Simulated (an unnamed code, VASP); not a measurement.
# MgO: VASP beside the unnamed code, part 2 of 2

One calculation is typed for both programs; each brings its own data sets. How far apart do they land? The cell is taken from a series of runs on this material, whose earlier steps may have relaxed, scaled, displaced or heated it; both programs get it as it stands.

VASP 6.6.1 and the unnamed code.

So far: Starting point; VASP: dielectric response, PBE.

## Step 3: unnamed code: dielectric response, PBE

Level of this step: the unnamed code beside VASP: Kohn-Sham DFT, plane waves, PBE (unnamed code).

The unnamed code runs on its default PAW (the set named soft_2) files.

The same cell, functional and mesh now go to the unnamed code, which takes its cutoff from its data sets.

Input file input.yaml:

```yaml
crystal:
  lattice:
    - [0.0, 2.0970013927, 2.0970013927]
    - [2.0970013927, 0.0, 2.0970013927]
    - [2.0970013927, 2.0970013927, 0.0]
  atoms:
    - { symbol: Mg, position: [0.0, 0.0, 0.0] }
    - { symbol: O, position: [0.5, 0.5, 0.5] }
kpoints:
  mp_grid: { grid: [8, 8, 8] }
hamiltonian:
  xc: pbe
scf:
  occupations: { method: fixed }
dielectric: {}
```

Started as:

```bash
> dft run input.yaml --threads 1 --pin off --max-ram 1382MiB --backend cpu --events-out ev --progress --plain --runs-dir out
```

Numbers of over 12 decimals in the logs are rounded to 6 here.

Log:

```text
Engine: dft, aarch64-unknown-linux-gnu
Pseudopotentials: kind: paw
Pseudopotential: Mg, paw, valence charge 10, recommended cutoff 420 eV (normal), Mg.paw
Pseudopotential: O, paw, valence charge 6, recommended cutoff 420 eV (normal), O.paw
Functional definition: PBE
  parameter kappa = 0.804
  parameter beta = 0.066725
  exchange = pbe_x(kappa = kappa, mu = beta*pi^2/3)
  correlation = pbe_c(beta = beta)
Crystal: 2 atoms, lattice volume = 18.443 Å³
Basis set: ecut = 420 eV, 339 PW (Γ), exchange–correlation on 40×40×40 points (8 copies of the dense FFT grid, shifted against one another)
Bands: 12, of which v1, the nominal top of the filled ones, is band 8 counted from 1 (7 counted from 0)
Symmetry: 48 space group operations
k-points: 59 of 512 (irreducible under 8 space group operations, time reversal used)
Non-local potential: Mg, projectors of the file, l = 0: 3, l = 1: 2, l = 2: 1
Non-local potential: O, projectors of the file, l = 0: 2, l = 1: 2, l = 2: 1
PAW form: soft (Blöchl's): semilocal exchange-correlation on the pseudo side does not see the compensation charge
PAW one-centre angular grid: Mg, 110 points (default); XC on 64 Gauss nodes
PAW one-centre angular grid: O, 110 points (default); XC on 64 Gauss nodes
Initial density: superposition of atomic densities (neutral atoms: chi_scale 0, normalization atom), corrected by the library's trained network
Initial wavefunctions: pseudopotential atomic-orbital guess
Functional: x = pbe(κ = 0.804, μ = 0.219515), c = pbe(β = 0.066725)
SCF iter   1: F=—  HF=-2494.122186 eV  |F-HF|=—  |Δ(HF+E_count)|=         —  Δρ=5.87e-4  dr2=9.62e-6  ethr=1.77e-3  ⟨swp⟩=4.6  Hψ=3696  notcnv=0  defer=96
preconditioner: auto → none  [insulator: Δε(μ)=4.867 eV  Ē_g=18.691 eV  n_scr=8 (ndim 8)  ℏωp=24.5 eV  f_vac=0.000  ε∞_Penn≈2.7]
SCF iter   2: F=—  HF=-2494.122240 eV  |F-HF|=—  |Δ(HF+E_count)|=   5.41e-5  Δρ=3.50e-4  dr2=6.77e-6  ethr=6.01e-8  ⟨swp⟩=3.4  Hψ=2090  notcnv=0  defer=116
SCF iter   3: F=—  HF=-2494.122267 eV  |F-HF|=—  |Δ(HF+E_count)|=   2.69e-5  Δρ=1.73e-4  dr2=1.03e-6  ethr=4.23e-8  ⟨swp⟩=2.1  Hψ=1077  notcnv=0  defer=90
SCF iter   4: F=—  HF=-2494.122278 eV  |F-HF|=—  |Δ(HF+E_count)|=   1.07e-5  Δρ=6.70e-5  dr2=3.93e-7  ethr=6.45e-9  ⟨swp⟩=2.0  Hψ=1071  notcnv=0  defer=33
SCF iter   5: F=—  HF=-2494.122279 eV  |F-HF|=—  |Δ(HF+E_count)|=   1.34e-6  Δρ=1.89e-5  dr2=3.11e-8  ethr=2.46e-9  ⟨swp⟩=2.0  Hψ=944  notcnv=0  defer=37
SCF iter   6: F=—  HF=-2494.122279 eV  |F-HF|=—  |Δ(HF+E_count)|=   1.57e-8  Δρ=1.33e-6  dr2=1.35e-10  ethr=1.94e-10  ⟨swp⟩=2.0  Hψ=1180  notcnv=0  defer=37
SCF iter   7: F=-2494.122279 eV  HF=-2494.122279 eV  |F-HF|=1.50e-11  |Δ(HF+E_count)|=  1.01e-10  Δρ=3.93e-7  dr2=1.28e-11  ethr=1.00e-12  ⟨swp⟩=4.8  Hψ=2362  notcnv=0
SCF 1 converged in 7 iterations: F = -2494.122279 eV  dr2 = 1.28e-11
  greatest PAW one-centre occupation: 1.000 electrons in one spin orbital (limit 2), on the Mg atom at site 0 (counted from 0), in its partial waves of l = 0
DFPT response loops at Γ: preconditioner auto → none (the input reference at scf.mixing.eps_inf says where Resta's filter doesn't serve); β = 0.50; Broyden in place of MSR1
── the response to a field inside a basis, on 8×8×8 k-points: an SCF that follows is theirs, and a resumed run solves both again ──
Bands: 9, of which v1, the nominal top of the filled ones, is band 8 counted from 1 (7 counted from 0)
k-points: 60 of 512 (irreducible under 12 space group operations)
Initial density: handed on by an earlier stage of this run
Initial wavefunctions: pseudopotential atomic-orbital guess (no wavefunctions were taken with the density)
Eigensolver: Dense (60 Hₖ)
SCF iter   1: F=—  HF=-2494.125153 eV  |F-HF|=—  |Δ(HF+E_count)|=         —  Δρ=7.19e-4  dr2=1.40e-5  ethr=1.00e-1
preconditioner: auto → none  [insulator: Δε(μ)=5.165 eV  Ē_g=14.750 eV  n_scr=8 (ndim 8)  ℏωp=24.5 eV  f_vac=0.000  ε∞_Penn≈3.7]
SCF iter   2: F=—  HF=-2494.125165 eV  |F-HF|=—  |Δ(HF+E_count)|=   1.24e-5  Δρ=3.31e-4  dr2=4.94e-6  ethr=8.75e-8
SCF iter   3: F=—  HF=-2494.125169 eV  |F-HF|=—  |Δ(HF+E_count)|=   4.16e-6  Δρ=1.56e-4  dr2=8.01e-7  ethr=3.09e-8
SCF iter   4: F=-2494.125170 eV  HF=-2494.125170 eV  |F-HF|=9.37e-9  |Δ(HF+E_count)|=   9.52e-7  Δρ=1.04e-5  dr2=4.78e-9  ethr=5.01e-9
SCF 1 converged in 4 iterations: F = -2494.125170 eV  dr2 = 4.78e-9
DFPT response loops at Γ: mixed as the last ones told, above
SCF converged after 7 iterations
Free energy (F): -2494.122279 eV
Harris-Foulkes:  -2494.122279 eV  (|F-HF|=1.50e-11)
Internal energy: -2494.122279 eV  (E = F + TS)
E sigma→0 (E₀):  -2494.122279 eV
Fermi energy:    8.296082 eV
--- Per-component energies (eV) ---
  E_band       = -289.823506
  E_kinetic    = 256.230504
  E_local      = -1594.290820  (includes V_loc(G=0)·N_el)
  E_nonlocal   = 142.841116
  E_hartree    = 551.485331
  E_xc         = -105.411792
  E_vxc        = -135.097846  (∫ρ·V_xc dr)
  E_paw        = -450.060480  (= ΣΔE_a)
  E_vpaw       = -62.479758  (= ΣTr[D̂ρ^β])
  E_aug_tail   = 0.002518  (compensation charges beyond the density's cutoff)
  E_ewald      = -1294.918655
  E_smearing   = -0.000000  (= −TS)
  E_closure    = 0.000000  (closes the sum)
  Σ components = -2494.122279   (vs F -2494.122279, Δ=0.00e0)
--- Band table (eV; the first three rows and the last of 59) ---
  k-point 0: bands = [... 4 lower, -9.0220, 8.2961, 8.2961, 8.2961, 13.1654, 24.1919, 24.1919, 24.1919]
  k-point 1: bands = [... 4 lower, -8.8495, 7.3404, 8.1913, 8.1913, 14.0764, 22.5017, 24.5566, 24.5566]
  k-point 2: bands = [... 4 lower, -8.4021, 5.6205, 7.9495, 7.9495, 15.5190, 20.9671, 25.0798, 25.0798]
  k-point 58: bands = [... 4 lower, -7.3806, 5.3247, 5.3247, 6.5084, 20.0465, 20.0465, 20.6358, 24.0090]
--- Dielectric response (ions clamped): 3 representative field directions + reference, inside a basis on a mesh of 512 k-points (Σ response iterations 15) ---
  ε∞ (high-frequency dielectric tensor):
        3.189722     0.000000    -0.000000
        0.000000     3.189722     0.000000
       -0.000000     0.000000     3.189722
  Born effective charges Z* (e; rows j = field, columns β = displacement):
    site 0:
         1.98005    0.00000    0.00000
        -0.00000    1.98005    0.00000
        -0.00000   -0.00000    1.98005
    site 1:
        -1.98005   -0.00000   -0.00000
         0.00000   -1.98005   -0.00000
         0.00000    0.00000   -1.98005
  Z* charge neutrality: 6.394e-4 e pre-enforcement
  solved inside a basis spanned on kpoints, on 8×8×8 k-points, its susceptibility summed on 12×12×12: ε∞ is read to err by 7.0e-3, Z* by 1.1e-2 e (field_mesh: kpoints solves on kpoints); Z* is corrected for what the basis lacks
```

Wall time 15 s (1 thread of Arm Neoverse V2, shared host); peak memory 0.34 GiB.

## Step 4: Side by side

Known differences besides the potentials themselves: fixed occupations in the unnamed code, narrow Gaussian smearing in VASP; VASP's response is taken on the typed mesh, the unnamed code refines its own for the field response alone; the data sets hold 16 valence electrons in the unnamed code (on its default PAW (the set named soft_2) files) and 8 in VASP; the cutoff is 420 eV in the unnamed code and 520 eV in VASP. Total energies have different zeros and are not compared.

The two programs side by side:

```tsv
quantity	unnamed code	VASP	difference
ε∞ xx	3.19	3.12	+2.28 %
ε∞ yy	3.19	3.12	+2.28 %
ε∞ zz	3.19	3.12	+2.28 %
```

## Step 5: Outcome

| Item | Value |
| --- | --- |
| difference in ε∞ xx (dielectric response, PBE) | 2.3 % |

In words: The difference in ε∞ xx is 2.3 % (dielectric response, PBE), within the 5 % picked in this series as the mark of a large difference. The data sets hold unlike numbers of valence electrons (16 in the unnamed code and 8 in VASP), so part of the differences may come from the potentials. Such differences can come from data sets, numerical settings and the points named under the comparisons, not from the functional's error against experiment.

[Lines on the potential files, build, host, timing and source positions are cut from VASP's logs without a mark.]

[Logs are printed without paths, hosts, clocks, repeated set-up lines and the standing remarks that a program may print on its own settings, such as how far it seeks lower states.]

[Hosts, paths, dates, database ids (printed as entryN), source tags and the programs' standing remarks are cut or masked in the printed files.]

[VASP runs that did not converge can be left out without a line of their own.]
